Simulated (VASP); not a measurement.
# K3Nb3Si2O13 (P-62c) in VASP: electric field gradients with PBEsol

Aim: the electric field gradients of K3Nb3Si2O13 with PBEsol.

All numbers are computed with VASP 6.6.1; they aren't measurements. Logs are shortened: lines on timing, memory, paths and dates and some standing lists are left out, and cuts for length are marked.

### Step 1. The cell of the first run

It takes space group P-62c (No. 190, hexagonal). Conventional cell: a = 9.012 Å, b = 9.012 Å, c = 8.027 Å, α = 90.00°, β = 90.00°, γ = 120.00°. K (site symmetry m) has 14 O at 2.81 to 3.51 Å and 4 Si at 3.42 to 3.46 Å and 2 Nb at 3.59 Å within 3.7 Å. Nb (site symmetry 2) has 6 O at 1.94 to 2.02 Å within 2.6 Å. Within 2.1 Å of Si (site symmetry 3) lie 4 O at 1.61 to 1.63 Å. Within 2.2 Å of O (site symmetry -6) lie 2 Si at 1.63 Å. O (site symmetry m) has 2 Nb at 2.01 Å and 8 O at 2.73 to 2.88 Å within 2.9 Å. O (site symmetry 2) has 2 Nb at 1.94 Å within 2.6 Å. O (site symmetry 1) has 1 Si at 1.61 Å and 1 Nb at 2.02 Å within 2.1 Å.

### Step 2. Electric field gradients, PBEsol

The input, INCAR:

```
SYSTEM = K3Nb3Si2O13
ALGO = Normal
EDIFF = 1E-8
ENCUT = 520
GGA = PS
ISIF = 2
ISMEAR = 1
LASPH = .TRUE.
LCHARG = .FALSE.
LEFG = .TRUE.
LREAL = Auto
LUSENCCL = .FALSE.
LWAVE = .FALSE.
NBANDS = 179
NELM = 100
PREC = Accurate
SIGMA = 0.025
```

The input, KPOINTS:

```
k-points
0
G
  3 3 3
  0 0 0
```

The input, POSCAR:

```
K3Nb3Si2O13
1.0
    9.0120000000      0.0000000000      0.0000000000
   -4.5060000000      7.8046209389      0.0000000000
    0.0000000000      0.0000000000      8.0270000000
K Nb Si O
6 6 4 26
Direct
    0.3811502872      0.9669123506      0.2500000000
    0.5857620635      0.6188497128      0.2500000000
    0.0330876494      0.4142379365      0.2500000000
    0.9669123506      0.3811502872      0.7500000000
    0.6188497128      0.5857620635      0.7500000000
    0.4142379365      0.0330876494      0.7500000000
    0.7618001263      0.0000000000      0.0000000000
    0.2381998737      0.2381998737      0.5000000000
    0.0000000000      0.7618001263      0.0000000000
    0.7618001263      0.0000000000      0.5000000000
    0.2381998737      0.2381998737      0.0000000000
    0.0000000000      0.7618001263      0.5000000000
    0.3333333333      0.6666666667      0.9535763736
    0.3333333333      0.6666666667      0.5464236264
    0.6666666667      0.3333333333      0.4535763736
    0.6666666667      0.3333333333      0.0464236264
    0.6666666667      0.3333333333      0.2500000000
    0.3333333333      0.6666666667      0.7500000000
    0.7584315398      0.0114513672      0.2500000000
    0.2530198274      0.2415684602      0.2500000000
    0.9885486328      0.7469801726      0.2500000000
    0.0114513672      0.7584315398      0.7500000000
    0.2415684602      0.2530198274      0.7500000000
    0.7469801726      0.9885486328      0.7500000000
    0.1817062586      0.0000000000      0.0000000000
    0.8182937414      0.8182937414      0.5000000000
    0.0000000000      0.1817062586      0.0000000000
    0.1817062586      0.0000000000      0.5000000000
    0.8182937414      0.8182937414      0.0000000000
    0.0000000000      0.1817062586      0.5000000000
    0.6870898979      0.1760940250      0.9795325786
    0.4890041271      0.3129101021      0.5204674214
    0.8239059750      0.5109958729      0.9795325786
    0.6870898979      0.1760940250      0.5204674214
    0.4890041271      0.3129101021      0.9795325786
    0.8239059750      0.5109958729      0.5204674214
    0.1760940250      0.6870898979      0.4795325786
    0.3129101021      0.4890041271      0.0204674214
    0.5109958729      0.8239059750      0.4795325786
    0.1760940250      0.6870898979      0.0204674214
    0.3129101021      0.4890041271      0.4795325786
    0.5109958729      0.8239059750      0.0204674214
```

Potentials or basis: VASP PAW PBE potentials, release 64 (K_sv, Nb_sv, Si, O).

Started as:

```
$ cat potpaw_PBE.64/K_sv/POTCAR potpaw_PBE.64/Nb_sv/POTCAR potpaw_PBE.64/Si/POTCAR potpaw_PBE.64/O/POTCAR > POTCAR
$ mpirun -np 1 vasp_std > vasp.out
```

OUTCAR:

```text
SYSTEM = K3Nb3Si2O13
   EDIFF = 1E-8
   ENCUT = 520
   GGA = PS
   ISIF = 2
   ISMEAR = 1
   LASPH = .TRUE.
   LREAL = Auto
   NELM = 100
   PREC = Accurate

 ion  position               nearest neighbor table
   1  0.381  0.967  0.250-  25 2.81  28 2.81  39 2.82  42 2.82  15 3.42  16 3.42  13 3.46  14 3.46

   2  0.586  0.619  0.250-  26 2.81  29 2.81  38 2.82  41 2.82  15 3.42  16 3.42  13 3.46  14 3.46

   3  0.033  0.414  0.250-  27 2.81  30 2.81  37 2.82  40 2.82  15 3.42  16 3.42  13 3.46  14 3.46
[... 33 lines left out ...]
  29  0.818  0.818  0.000-   7 1.94   9 1.94   5 2.81   2 2.81
  30  0.000  0.182  0.500-  10 1.94   8 1.94   3 2.81   4 2.81
  31  0.687  0.176  0.980-  16 1.61   7 2.02   6 2.82
  32  0.489  0.313  0.520-  15 1.61   8 2.02   5 2.82
  33  0.824  0.511  0.980-  16 1.61   9 2.02   4 2.82
  34  0.687  0.176  0.520-  15 1.61  10 2.02   6 2.82
  35  0.489  0.313  0.980-  16 1.61  11 2.02   5 2.82
  36  0.824  0.511  0.520-  15 1.61  12 2.02   4 2.82
  37  0.176  0.687  0.480-  14 1.61  12 2.02   3 2.82
  38  0.313  0.489  0.020-  13 1.61  11 2.02   2 2.82
  39  0.511  0.824  0.480-  14 1.61  10 2.02   1 2.82
  40  0.176  0.687  0.020-  13 1.61   9 2.02   3 2.82
  41  0.313  0.489  0.480-  14 1.61   8 2.02   2 2.82
  42  0.511  0.824  0.020-  13 1.61   7 2.02   1 2.82

  LATTYP: Found a hexagonal cell.
 ALAT       =     9.0120000000
 C/A-ratio  =     0.8907012872

  Lattice vectors:

 A1 = (   9.0120000000,   0.0000000000,   0.0000000000)
 A2 = (  -4.5060000000,   7.8046209389,   0.0000000000)
 A3 = (   0.0000000000,   0.0000000000,   8.0270000000)

Analysis of symmetry for initial positions (statically):
=====================================================================
 Subroutine PRICEL returns:
 Original cell was already a primitive cell.

 Routine SETGRP: Setting up the symmetry group for a
 hexagonal supercell.

 Subroutine GETGRP returns: Found 12 space group operations
 (whereof  6 operations were pure point group operations)
 out of a pool of 24 trial point group operations.

The static configuration has the point symmetry D_3 .
 The point group associated with its full space group is D_3h.

Analysis of symmetry for dynamics (positions and initial velocities):
=====================================================================
 Subroutine PRICEL returns:
 Original cell was already a primitive cell.

 Routine SETGRP: Setting up the symmetry group for a
 hexagonal supercell.

 Subroutine GETGRP returns: Found 12 space group operations
 (whereof  6 operations were pure point group operations)
 out of a pool of 24 trial point group operations.

The dynamic configuration has the point symmetry D_3 .
 The point group associated with its full space group is D_3h.

 Subroutine INISYM returns: Found 12 space group operations
 (whereof  6 operations are pure point group operations),
 and found     1 'primitive' translations

----------------------------------------------------------------------------------------

                                     Primitive cell

  volume of cell :     564.5810

  direct lattice vectors                    reciprocal lattice vectors
     9.012000000  0.000000000  0.000000000     0.110963160  0.064064610 -0.000000000
    -4.506000000  7.804620939  0.000000000     0.000000000  0.128129221  0.000000000
     0.000000000  0.000000000  8.027000000     0.000000000 -0.000000000  0.124579544

  length of vectors
     9.012000000  9.012000000  8.027000000     0.128129221  0.128129221  0.124579544

  position of ions in fractional coordinates (direct lattice)
     0.381150287  0.966912351  0.250000000
     0.585762063  0.618849713  0.250000000
     0.033087649  0.414237937  0.250000000
     0.966912351  0.381150287  0.750000000
     0.618849713  0.585762063  0.750000000
     0.414237937  0.033087649  0.750000000
[... 34 lines left out ...]
     0.312910102  0.489004127  0.479532579
     0.510995873  0.823905975  0.020467421

  ion indices of the primitive-cell ions
   primitive index   ion index
                 1           1
[... 94 lines left out ...]
   EDIFF  = 0.1E-07   stopping-criterion for ELM
   LREAL  =      T    real-space projection
   EDIFFG = 0.1E-06   stopping-criterion for IOM
   NSW    =      0    number of steps for IOM
   IBRION =     -1    ionic relax: 0-MD 1-quasi-New 2-CG
   NFREE  =      0    steps in history (QN), initial steepest desc. (CG)
   ISIF   =      2    stress and relaxation
   ISYM   =      2    0-nonsym 1-usesym 2-fastsym
   POTIM  = 0.5000    time-step for ionic-motion
   TEBEG  =    0.0;   TEEND  =   0.0 temperature during run
   PSTRESS=    0.0 pullay stress
   NELECT =     304.0000    total number of electrons
   NUPDOWN=      -1.0000    fix difference up-down
   EMIN   =  10.00;   EMAX   =-10.00  energy-range for DOS
   EFERMI =   0.00;   METHOD = LEGACY
   ISMEAR =     1;   SIGMA  =   0.03  broadening in eV -4-tet -1-fermi 0-gaus
   EFERMI_NEDOS =   21; number of points for ismear=-14 and -15
   IALGO  =     38    algorithm
   IMIX   =      4    mixing-type and parameters
     AMIX     =   0.40;   BMIX     =  1.00
     AMIX_MAG =   1.60;   BMIX_MAG =  1.00
  volume/ion in A,a.u.               =      13.44        90.71
  Fermi-wavevector in a.u.,A,eV,Ry     =   1.331856  2.516843 24.134564  1.773840
  Thomas-Fermi vector in A             =   2.460835
   LORBIT       =      0    0 simple, 1 ext, 2 COOP (PROOUT), +10 PAW based schemes
   GGA     = PS    functional components
   LHFCALC =     F    Hartree Fock is set to
   AEXX    =    0.0000 exact exchange contribution
   IVDW    =     0    specifies the selected vdW correction
   LEPSILON=     F    determine dielectric tensor
   LRPA    =     F    only Hartree local field effects (RPA)
 non-spin polarized calculation
 Methfessel and Paxton  Order N= 1 SIGMA  =   0.03
  energy-cutoff  :      520.00
  volume of cell :      564.58
 maximum number of plane-waves:     15213
 NGX is ok and might be reduce to    70
   NGX = 33   NGY = 33   NGZ = 29

 number of electron     304.0000009 magnetization

 Free energy of the ion-electron system (eV)
  ---------------------------------------------------
  ext. energy  EPLUGINS =         0.00000000
  ---------------------------------------------------
  free energy    TOTEN  =      -343.31071219 eV

  energy without entropy =     -343.31071219  energy(sigma->0) =     -343.31071219

 E-fermi :   2.6720     XC(G=0): -10.2863

 val. band max:        2.5075344325   @ k =   0.3333   0.0000   0.0000
 cond. band min:       4.7167103631   @ k =   0.0000   0.0000   0.0000
 fundamental gap:      2.2091759306
 Fermi energy:         2.6720486328

 k-point     1 :       0.0000    0.0000    0.0000
  band No.  band energies     occupation
      1     -52.2766      2.00000
      2     -52.2744      2.00000
      3     -52.2717      2.00000
      4     -52.2717      2.00000
      5     -52.2695      2.00000
      6     -52.2695      2.00000
[... 991 lines left out ...]
    163       6.4718      0.00000
    164       6.5694      0.00000
 [bands above 164 left out]

------------------------ aborting loop because EDIFF is reached ----------------------------------------

  FORCE on cell =-STRESS in cart. coord.  units (eV):
  Direction    XX          YY          ZZ          XY          YZ          ZX
  --------------------------------------------------------------------------------------
  -------------------------------------------------------------------------------------
  Total        7.1759429      7.1759429    -23.4094555      0.0000000     -0.0000000      0.0000000
  in kB       20.3640098     20.3640098    -66.4317410      0.0000000     -0.0000000      0.0000000
  external PRESSURE =      -8.5679071 kB  Pullay stress =       0.0000000 kB

 VOLUME and BASIS-vectors are now :
 -----------------------------------------------------------------------------
  energy-cutoff  :      520.00
  volume of cell :      564.58
      direct lattice vectors                 reciprocal lattice vectors
     9.012000000  0.000000000  0.000000000     0.110963160  0.064064610 -0.000000000
    -4.506000000  7.804620939  0.000000000     0.000000000  0.128129221  0.000000000
     0.000000000  0.000000000  8.027000000     0.000000000 -0.000000000  0.124579544

 POSITION                                       TOTAL-FORCE (eV/Angst)
 -----------------------------------------------------------------------------------
     -0.92198      7.54638      2.00675        -0.018337     -0.016542      0.000000
      2.49035      4.82989      2.00675        -0.005157      0.024152      0.000000
     -1.56837      3.23297      2.00675         0.023494     -0.007610      0.000000
      6.99635      2.97473      6.02025        -0.005157     -0.024152      0.000000
      2.93763      4.57165      6.02025         0.023494      0.007610      0.000000
      3.58402      0.25824      6.02025        -0.018337      0.016542      0.000000
[... 34 lines left out ...]
      0.61649      3.81649      3.84921         0.051123     -0.244542      0.026909
      0.89257      6.43027      0.16429         0.186218      0.166545     -0.026909
 -----------------------------------------------------------------------------------
    total drift:                               -0.000006     -0.000011     -0.000001

  FREE ENERGIE OF THE ION-ELECTRON SYSTEM (eV)
  ---------------------------------------------------
  free  energy   TOTEN  =      -343.3107121900 eV

  energy  without entropy=     -343.3107121900  energy(sigma->0) =     -343.31071219

 Electric field gradients (V/A^2)
---------------------------------------------------------------------
 ion       V_xx      V_yy      V_zz      V_xy      V_xz      V_yz
---------------------------------------------------------------------
   1     -11.450    10.479     0.971     4.188     0.000     0.000
   2       1.369    -2.341     0.971   -11.590    -0.000    -0.000
   3       8.624    -9.595     0.971     7.401     0.000    -0.000
   4       1.370    -2.341     0.971    11.590     0.000    -0.000
   5       8.624    -9.595     0.971    -7.402    -0.000     0.000
   6     -11.450    10.479     0.971    -4.188     0.000    -0.000
[... 34 lines left out ...]
  41     -13.881    35.998   -22.116   -21.310    -6.125    17.076
  42       5.073    17.043   -22.116    32.253    11.726    13.842
---------------------------------------------------------------------

 Electric field gradients after diagonalization (V/A^2)
 (convention: |V_zz| > |V_xx| > |V_yy|)
----------------------------------------------------------------------
 ion       V_xx      V_yy      V_zz     asymmetry (V_yy - V_xx)/ V_zz
----------------------------------------------------------------------
   1      11.252     0.971   -12.223       0.841
   2      11.252     0.971   -12.223       0.841
   3      11.252     0.971   -12.223       0.841
   4      11.252     0.971   -12.223       0.841
   5      11.252     0.971   -12.223       0.841
   6      11.252     0.971   -12.223       0.841
[... 34 lines left out ...]
  41     -26.780   -21.741    48.521       0.104
  42     -26.780   -21.740    48.520       0.104
----------------------------------------------------------------------

           NMR quadrupolar parameters

 Cq : quadrupolar parameter    Cq=e*Q*V_zz/h
 eta: asymmetry parameters     (V_yy - V_xx)/ V_zz
 Q  : nuclear electric quadrupole moment in mb (millibarn)
----------------------------------------------------------------------
 ion       Cq(MHz)       eta       Q (mb)
----------------------------------------------------------------------
   1      -0.030       0.841       1.000
   2      -0.030       0.841       1.000
   3      -0.030       0.841       1.000
   4      -0.030       0.841       1.000
   5      -0.030       0.841       1.000
   6      -0.030       0.841       1.000
[... 34 lines left out ...]
  41       0.117       0.104       1.000
  42       0.117       0.104       1.000
----------------------------------------------------------------------
```

It took 4.4 min on 1 × NVIDIA H100 80GB with 1 thread of Intel Xeon Platinum 8481C at 2.70GHz (Sapphire Rapids), shared host; peak memory 1.7 GiB.

Results:

| Item | Value |
| --- | --- |
| Free energy | -343.3107 eV |
| Pressure | -0.9 GPa |
| Largest force | 0.251 eV/Å |
| Band gap on the k mesh | 2.21 eV |
| Largest electric field gradient by atom | K -12.2; Nb +9.1; Si +21.5; O +86.6, -17.0, -8.2, +48.5 (each value once) V/Å² |

Forces in eV/Å, atoms in the order of the input:
```
K   -0.018 -0.017  0.000
K   -0.005  0.024  0.000
K    0.023 -0.008  0.000
K   -0.005 -0.024  0.000
K    0.023  0.008  0.000
K   -0.018  0.017  0.000
Nb  -0.051  0.000  0.000
Nb   0.026  0.045  0.000
Nb   0.026 -0.045  0.000
Nb  -0.051  0.000  0.000
Nb   0.026  0.045  0.000
Nb   0.026 -0.045  0.000
Si   0.000  0.000 -0.047
Si   0.000  0.000  0.047
Si   0.000  0.000 -0.047
Si   0.000  0.000  0.047
O    0.000  0.000  0.000
O    0.000  0.000  0.000
O    0.008 -0.029  0.000
O   -0.029  0.007  0.000
O    0.021  0.022  0.000
O   -0.029 -0.007  0.000
O    0.021 -0.022  0.000
O    0.008  0.029  0.000
O   -0.152  0.000  0.000
O    0.076  0.131  0.000
O    0.076 -0.131  0.000
O   -0.152  0.000  0.000
O    0.076  0.131  0.000
O    0.076 -0.131  0.000
O    0.186 -0.167  0.027
O   -0.237 -0.078 -0.027
O    0.051  0.245  0.027
O    0.186 -0.167 -0.027
O   -0.237 -0.078  0.027
O    0.051  0.245 -0.027
O   -0.237  0.078  0.027
O    0.051 -0.245 -0.027
O    0.186  0.167  0.027
O   -0.237  0.078 -0.027
O    0.051 -0.245  0.027
O    0.186  0.167 -0.027
```

Levels at points of the mesh, in eV from the valence-band top:
```tsv
k point	band 150	band 151	band 152	band 153	band 154	band 155
(0.00, 0.00, 0.00)	-0.23	0.00	0.00	2.21	2.42	2.42
```

Electric field gradients, principal values (V/Å²):
```
 atom    least   middle  greatest (by size)
  1 K    0.971   11.252             -12.223
  2 K    0.971   11.252             -12.223
  3 K    0.971   11.252             -12.223
  4 K    0.971   11.252             -12.223
  5 K    0.971   11.252             -12.223
  6 K    0.971   11.252             -12.223
 7 Nb   -4.174   -4.971               9.145
 8 Nb   -4.173   -4.971               9.144
 9 Nb   -4.174   -4.971               9.145
10 Nb   -4.174   -4.971               9.145
11 Nb   -4.173   -4.971               9.144
12 Nb   -4.174   -4.971               9.145
13 Si  -10.760  -10.760              21.521
14 Si  -10.760  -10.760              21.521
15 Si  -10.760  -10.760              21.521
16 Si  -10.760  -10.760              21.521
 17 O  -43.315  -43.317              86.632
 18 O  -43.315  -43.317              86.632
 19 O    5.019   11.940             -16.959
 20 O    5.019   11.943             -16.962
 21 O    5.019   11.941             -16.960
 22 O    5.019   11.940             -16.959
 23 O    5.019   11.943             -16.962
 24 O    5.019   11.941             -16.960
 25 O    2.751    5.493              -8.243
 26 O    2.750    5.493              -8.243
 27 O    2.751    5.493              -8.243
 28 O    2.751    5.493              -8.243
 29 O    2.750    5.493              -8.243
 30 O    2.751    5.493              -8.243
 31 O  -21.740  -26.780              48.521
 32 O  -21.741  -26.780              48.521
 33 O  -21.740  -26.780              48.520
 34 O  -21.740  -26.780              48.521
 35 O  -21.741  -26.780              48.521
 36 O  -21.740  -26.780              48.520
 37 O  -21.740  -26.780              48.521
 38 O  -21.741  -26.780              48.521
 39 O  -21.740  -26.780              48.520
 40 O  -21.740  -26.780              48.521
 41 O  -21.741  -26.780              48.521
 42 O  -21.740  -26.780              48.520
```

Caveat: the stress differs along the axes, from -7 to 2 GPa; without QUAD_EFG the Cq values of the log hold for a quadrupole moment of 1 mb, not for the nuclei; the PAW data sets were made with another functional, which shifts forces and pressure a little. A k mesh can miss the band edges.
